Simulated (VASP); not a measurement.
# TiCd (P4/nmm) in VASP: notebook

TiCd is run at these levels: PBEsol; tasks: single point.

All numbers are computed with VASP 6.6.1; they aren't measurements. Logs are shortened: lines on timing, memory, paths and dates and some standing lists are left out, and cuts for length are marked.

### 1 The cell of the first run

It takes space group P4/nmm (No. 129, tetragonal). The conventional cell has a = 2.865 Å, b = 2.865 Å, c = 8.833 Å, α = 90.00°, β = 90.00°, γ = 90.00°. Within 3.7 Å of Ti (site symmetry 4mm) lie 8 Ti at 2.78 to 2.86 Å and 4 Cd at 3.08 Å. Within 3.8 Å of Cd (site symmetry 4mm) lie 8 Cd at 2.86 to 3.06 Å and 4 Ti at 3.08 Å.

### 2 Single point, PBEsol (18.12 Å³/atom)

INCAR reads:

```
  PREC = Accurate
  ENCUT = 520
  EDIFF = 1E-6
  ISMEAR = -1
  SIGMA = 0.08
  LREAL = False
  LASPH = True
  NELM = 80
  ALGO = Normal
  ISIF = 2
  LWAVE = False
  LCHARG = True
  GGA = PS
  LELF = True
  LVHAR = True
  NBANDS = 32
```

KPOINTS reads:

```
regular mesh
0
Gamma
  11 11 4
```

POSCAR reads:

```
TiCd
1.0
    2.8647519455      0.0000000000      0.0000000000
    0.0000000000      2.8647519455      0.0000000000
    0.0000000000      0.0000000000      8.8329851654
Ti Cd
2 2
Direct
    0.0000000000      0.5000000000      0.6080000000
    0.5000000000      0.0000000000      0.3920000000
    0.0000000000      0.5000000000      0.1300000000
    0.5000000000      0.0000000000      0.8700000000
```

Potentials or basis: VASP PAW PBE potentials, release 64 (Ti_sv, Cd).

Started as:

```sh
$ cat potpaw_PBE.64/Ti_sv/POTCAR potpaw_PBE.64/Cd/POTCAR > POTCAR
$ mpirun -np 1 vasp_std > vasp.out
```

OUTCAR:

```text
PREC = Accurate
   ENCUT = 520
   EDIFF = 1E-6
   ISMEAR = -1
   LREAL = False
   LASPH = True
   NELM = 80
   ISIF = 2
   GGA = PS

 ion  position               nearest neighbor table
   1  0.000  0.500  0.608-   2 2.78   2 2.78   2 2.78   2 2.78   4 3.08   4 3.08   4 3.08   4 3.08

   2  0.500  0.000  0.392-   1 2.78   1 2.78   1 2.78   1 2.78   3 3.08   3 3.08   3 3.08   3 3.08

   3  0.000  0.500  0.130-   4 3.06   4 3.06   4 3.06   4 3.06   2 3.08   2 3.08   2 3.08   2 3.08

   4  0.500  0.000  0.870-   3 3.06   3 3.06   3 3.06   3 3.06   1 3.08   1 3.08   1 3.08   1 3.08

  LATTYP: Found a simple tetragonal cell.
 ALAT       =     2.8647519455
 C/A-ratio  =     3.0833333334

  Lattice vectors:

 A1 = (   2.8647519455,   0.0000000000,   0.0000000000)
 A2 = (   0.0000000000,   2.8647519455,   0.0000000000)
 A3 = (   0.0000000000,   0.0000000000,   8.8329851654)

Analysis of symmetry for initial positions (statically):
=====================================================================
 Subroutine PRICEL returns:
 Original cell was already a primitive cell.

 Routine SETGRP: Setting up the symmetry group for a
 simple tetragonal supercell.

 Subroutine GETGRP returns: Found 16 space group operations
 (whereof  8 operations were pure point group operations)
 out of a pool of 16 trial point group operations.

The static configuration has the point symmetry D_2d.
 The point group associated with its full space group is D_4h.

Analysis of symmetry for dynamics (positions and initial velocities):
=====================================================================
 Subroutine PRICEL returns:
 Original cell was already a primitive cell.

 Routine SETGRP: Setting up the symmetry group for a
 simple tetragonal supercell.

 Subroutine GETGRP returns: Found 16 space group operations
 (whereof  8 operations were pure point group operations)
 out of a pool of 16 trial point group operations.

The dynamic configuration has the point symmetry D_2d.
 The point group associated with its full space group is D_4h.

 Subroutine INISYM returns: Found 16 space group operations
 (whereof  8 operations are pure point group operations),
 and found     1 'primitive' translations

----------------------------------------------------------------------------------------

                                     Primitive cell
[... 93 lines left out ...]
   ENCUT  =  520.0 eV  38.22 Ry    6.18 a.u.   5.33  5.33 16.42*2*pi/ulx,y,z
   NELM   =     80;   NELMIN=  2; NELMDL= -5     # of ELM steps
   EDIFF  = 0.1E-05   stopping-criterion for ELM
   LREAL  =      F    real-space projection
   EDIFFG = 0.1E-04   stopping-criterion for IOM
   NSW    =      0    number of steps for IOM
   IBRION =     -1    ionic relax: 0-MD 1-quasi-New 2-CG
   NFREE  =      0    steps in history (QN), initial steepest desc. (CG)
   ISIF   =      2    stress and relaxation
   ISYM   =      2    0-nonsym 1-usesym 2-fastsym
   POTIM  = 0.5000    time-step for ionic-motion
   TEBEG  =    0.0;   TEEND  =   0.0 temperature during run
   PSTRESS=    0.0 pullay stress
   NELECT =      48.0000    total number of electrons
   NUPDOWN=      -1.0000    fix difference up-down
   EMIN   =  10.00;   EMAX   =-10.00  energy-range for DOS
   EFERMI =   0.00;   METHOD = LEGACY
   ISMEAR =    -1;   SIGMA  =   0.08  broadening in eV -4-tet -1-fermi 0-gaus
   EFERMI_NEDOS =   21; number of points for ismear=-14 and -15
   IALGO  =     38    algorithm
   IMIX   =      4    mixing-type and parameters
     AMIX     =   0.40;   BMIX     =  1.00
     AMIX_MAG =   1.60;   BMIX_MAG =  1.00
  volume/ion in A,a.u.               =      18.12       122.30
  Fermi-wavevector in a.u.,A,eV,Ry     =   1.426904  2.696457 27.702207  2.036055
  Thomas-Fermi vector in A             =   2.547131
   LORBIT       =      0    0 simple, 1 ext, 2 COOP (PROOUT), +10 PAW based schemes
   GGA     = PS    functional components
   LHFCALC =     F    Hartree Fock is set to
   AEXX    =    0.0000 exact exchange contribution
   IVDW    =     0    specifies the selected vdW correction
   LEPSILON=     F    determine dielectric tensor
   LRPA    =     F    only Hartree local field effects (RPA)
 non-spin polarized calculation
  energy-cutoff  :      520.00
  volume of cell :       72.49
 maximum number of plane-waves:      1977
 NGX is ok and might be reduce to    24
   NGX = 11   NGY = 11   NGZ = 33

 number of electron      47.9999998 magnetization

 Free energy of the ion-electron system (eV)
  ---------------------------------------------------
  ext. energy  EPLUGINS =         0.00000000
  ---------------------------------------------------
  free energy    TOTEN  =       -19.43076416 eV

  energy without entropy =      -19.37666503  energy(sigma->0) =      -19.40371460

 E-fermi :   5.7585     XC(G=0): -11.7920

 val. band max:        5.7488934671   @ k =   0.2727   0.1818   0.5000
 cond. band min:       5.7729515941   @ k =   0.4545   0.0909   0.0000
 fundamental gap:      0.0240581270
 Fermi energy:         5.7585012869

 k-point     1 :       0.0000    0.0000    0.0000
  band No.  band energies     occupation
      1     -50.9051      2.00000
      2     -50.7714      2.00000
      3     -27.3865      2.00000
      4     -27.0735      2.00000
      5     -27.0735      2.00000
      6     -26.9629      2.00000
[... 829 lines left out ...]
     31       8.9304      0.00000
     32       9.1308      0.00000

 [... further k-points ...]

------------------------ aborting loop because EDIFF is reached ----------------------------------------

  FORCE on cell =-STRESS in cart. coord.  units (eV):
  Direction    XX          YY          ZZ          XY          YZ          ZX
  --------------------------------------------------------------------------------------
  -------------------------------------------------------------------------------------
  Total        0.3364269      0.3364269      0.5184967      0.0000000      0.0000000      0.0000000
  in kB        7.4356637      7.4356637     11.4597468      0.0000000      0.0000000      0.0000000
  external PRESSURE =       8.7770247 kB  Pullay stress =       0.0000000 kB

 VOLUME and BASIS-vectors are now :
 -----------------------------------------------------------------------------
  energy-cutoff  :      520.00
  volume of cell :       72.49
      direct lattice vectors                 reciprocal lattice vectors
     2.864751946  0.000000000  0.000000000     0.349070362  0.000000000  0.000000000
     0.000000000  2.864751946  0.000000000     0.000000000  0.349070362  0.000000000
     0.000000000  0.000000000  8.832985165     0.000000000  0.000000000  0.113212009

 POSITION                                       TOTAL-FORCE (eV/Angst)
 -----------------------------------------------------------------------------------
      0.00000      1.43238      5.37045         0.000000      0.000000      0.278256
      1.43238      0.00000      3.46253         0.000000      0.000000     -0.278256
      0.00000      1.43238      1.14829         0.000000      0.000000      0.252459
      1.43238      0.00000      7.68470        -0.000000      0.000000     -0.252459
 -----------------------------------------------------------------------------------
    total drift:                                0.000000      0.000000      0.000000

  FREE ENERGIE OF THE ION-ELECTRON SYSTEM (eV)
  ---------------------------------------------------
  free  energy   TOTEN  =       -19.4307641622 eV

  energy  without entropy=      -19.3766650335  energy(sigma->0) =      -19.40371460
```

stdout:

```text
POSCAR found type information on POSCAR TiCd
 POSCAR found :  2 types and       4 ions
 scaLAPACK will be used
 -----------------------------------------------------------------------------
|                                                                             |
|                                                                             |
|     You enforced a specific xc type in the INCAR file but a different       |
|     I HOPE YOU KNOW WHAT YOU ARE DOING!                                     |
|                                                                             |
 -----------------------------------------------------------------------------

 LDA part: xc-table for (Slater+PW92), standard interpolation
 POSCAR, INCAR and KPOINTS ok, starting setup
 FFT: planning ... GRIDC
 FFT: planning ... GRID_SOFT
 FFT: planning ... GRID
 WAVECAR not read
 entering main loop
```

Run time: 2.3 min. Hardware: 1 thread of Intel Xeon 6975P-C (Granite Rapids), shared host; peak memory 0.27 GiB.

What came out:

* Free energy: -19.4308 eV
* Pressure: 0.9 GPa
* Largest force: 0.278 eV/Å
* Band gap on the k mesh: zero (bands 24 and 25 overlap by 0.59 eV)

Forces in eV/Å, atoms in the order of the input:
```
Ti   0.000  0.000  0.278
Ti   0.000  0.000 -0.278
Cd   0.000  0.000  0.252
Cd   0.000  0.000 -0.252
```

Stress tensor (GPa, compression positive):
```
0.74 0.00 0.00
0.00 0.74 0.00
0.00 0.00 1.15
```

Levels at points of the mesh, in eV from the Fermi level:
```
           k point  band 20  band 21  band 22  band 23  band 24  band 25  band 26  band 27  band 28  band 29
(0.00, 0.00, 0.00)    -5.94    -4.98    -2.02    -1.57    -0.31     0.05     1.24     1.24     2.20     2.55
(0.00, 0.00, 0.50)    -6.69    -3.41    -2.74    -1.57    -0.94     0.05     1.25     1.25     2.10     2.55
```

Caveat: the PAW data sets were made with another functional, which shifts forces and pressure a little.

### 3 Single point, PBEsol (18.69 Å³/atom)

This run uses another cell than the first one, of 18.69 Å³/atom.

INCAR reads:

```
SYSTEM = TiCd
PREC = Accurate
ENCUT = 520
EDIFF = 1E-7
ISMEAR = -1
SIGMA = 0.08
LREAL = .FALSE.
LASPH = .TRUE.
NELM = 60
ALGO = Normal
ISIF = 2
LWAVE = .FALSE.
LCHARG = .TRUE.
GGA = PS
LELF = .TRUE.
LVHAR = .TRUE.
NBANDS = 32
```

KPOINTS reads:

```
regular mesh
0
G
  11 11 4
  0 0 0
```

POSCAR reads:

```
TiCd
1.0
    2.8942875529      0.0000000000      0.0000000000
    0.0000000000      2.8942875529      0.0000000000
    0.0000000000      0.0000000000      8.9240532880
Ti Cd
2 2
Direct
    0.0000000000      0.5000000000      0.6080000000
    0.5000000000      0.0000000000      0.3920000000
    0.0000000000      0.5000000000      0.1300000000
    0.5000000000      0.0000000000      0.8700000000
```

Potentials or basis: VASP PAW PBE potentials, release 64 (Ti_sv, Cd).

Started as:

```sh
$ cat potpaw_PBE.64/Ti_sv/POTCAR potpaw_PBE.64/Cd/POTCAR > POTCAR
$ mpirun -np 1 vasp_std > vasp.out
```

Run time: 3 min. Hardware: 1 thread of Intel Xeon 6975P-C (Granite Rapids), shared host; peak memory 0.27 GiB.

Results (log left out):

```
Free energy            : -19.4217 eV
Pressure               : -2.1 GPa
Largest force          : 0.252 eV/Å
Band gap on the k mesh : zero (bands 24 and 25 overlap by 0.57 eV)
```

Forces on the atoms (eV/Å):
```
Ti   0.000  0.000  0.149
Ti   0.000  0.000 -0.149
Cd   0.000  0.000  0.252
Cd   0.000  0.000 -0.252
```

Stress tensor (GPa, compression positive):
```
-2.26  0.00  0.00
 0.00 -2.26  0.00
 0.00  0.00 -1.88
```

Levels at points of the mesh, in eV from the Fermi level:
```csv
k point,band 22,band 23,band 24,band 25,band 26,band 27
"(0.00, 0.00, 0.00)",-1.96,-1.50,-0.31,0.06,1.19,1.19
"(0.00, 0.00, 0.50)",-2.76,-1.50,-0.89,0.05,1.20,1.20
```

Caveat: the PAW data sets were made with another functional, which shifts forces and pressure a little.

### 4 Single point, PBEsol (19.26 Å³/atom)

This run uses another cell than the first one, of 19.26 Å³/atom.

INCAR reads:

```
SYSTEM = TiCd
PREC     = Accurate       ! precision mode
ENCUT    = 520            ! plane-wave cutoff, eV
EDIFF    = 1E-6           ! SCF threshold, eV
ISMEAR   = -1             ! smearing method
SIGMA    = 0.08           ! smearing width, eV
LREAL    = .FALSE.        ! projectors in reciprocal space
LASPH    = .TRUE.         ! aspherical terms in the spheres
NELM     = 100            ! most SCF steps
ALGO     = Normal         ! electronic algorithm
ISIF     = 2              ! what is computed and relaxed
LWAVE    = .FALSE.        ! write WAVECAR
LCHARG   = .FALSE.        ! write CHGCAR
GGA      = PS             ! functional
NBANDS   = 32             ! bands
```

KPOINTS reads:

```
Automatic mesh
0
G
  11 11 4
  0 0 0
```

POSCAR reads:

```
TiCd
1.0
    2.9232323486      0.0000000000      0.0000000000
    0.0000000000      2.9232323486      0.0000000000
    0.0000000000      0.0000000000      9.0132997414
Ti Cd
2 2
Direct
    0.0000000000      0.5000000000      0.6080000000
    0.5000000000      0.0000000000      0.3920000000
    0.0000000000      0.5000000000      0.1300000000
    0.5000000000      0.0000000000      0.8700000000
```

Started as:

```sh
$ cat potpaw_PBE.64/Ti_sv/POTCAR potpaw_PBE.64/Cd/POTCAR > POTCAR
$ mpirun -np 1 vasp_std > vasp.out
```

It took 2.7 min on 1 thread of Intel Xeon 6975P-C (Granite Rapids), shared host; peak memory 0.27 GiB.

The run converged. Its results:

```yaml
Free_energy: -19.3737 eV
Pressure: -4.7 GPa
Largest_force: 0.254 eV/Å
Band_gap_on_the_k_mesh: zero (bands 24 and 25 overlap by 0.55 eV)
```

Forces in eV/Å, atoms in the order of the input:
```
Ti   0.000  0.000  0.029
Ti   0.000  0.000 -0.029
Cd   0.000  0.000  0.254
Cd   0.000  0.000 -0.254
```

Stress tensor (GPa, compression positive):
```
-4.78  0.00  0.00
 0.00 -4.78  0.00
 0.00  0.00 -4.41
```

Levels at points of the mesh, in eV from the Fermi level:
| k point | band 21 | band 22 | band 23 | band 24 | band 25 | band 26 | band 27 | band 28 |
| --- | --- | --- | --- | --- | --- | --- | --- | --- |
| (0.00, 0.00, 0.00) | -4.86 | -1.90 | -1.44 | -0.31 | 0.06 | 1.15 | 1.15 | 2.03 |
| (0.00, 0.00, 0.50) | -3.25 | -2.77 | -1.44 | -0.84 | 0.06 | 1.16 | 1.16 | 1.94 |

Caveat: the cell stands under tension; the PAW data sets were made with another functional, which shifts forces and pressure a little.

### 5 The runs side by side

| cell | gap on the mesh (eV) | pressure (GPa) | largest force (eV/Å) |
| --- | --- | --- | --- |
| a = 2.865, b = 2.865, c = 8.833 Å, 4 atoms | none | 0.9 | 0.28 |
| a = 2.894, b = 2.894, c = 8.924 Å, 4 atoms | none | -2.1 | 0.25 |
| a = 2.923, b = 2.923, c = 9.013 Å, 4 atoms | none | -4.7 | 0.25 |

Alike in all rows: task single point; level PBEsol; potentials or basis VASP PAW PBE potentials, release 64 (Ti_sv, Cd); no spin polarisation; k mesh 11 × 11 × 4; cutoff (eV) 520; smearing fermi-dirac 0.08 eV.

Caveats: the PAW data sets were made with another functional, which shifts forces and pressure a little; the cell stands under tension (at least some runs).

Absolute energies hang on the potentials; compare differences alone.

The gap in the log of VASP goes by the Fermi energy; the results here count the filled bands.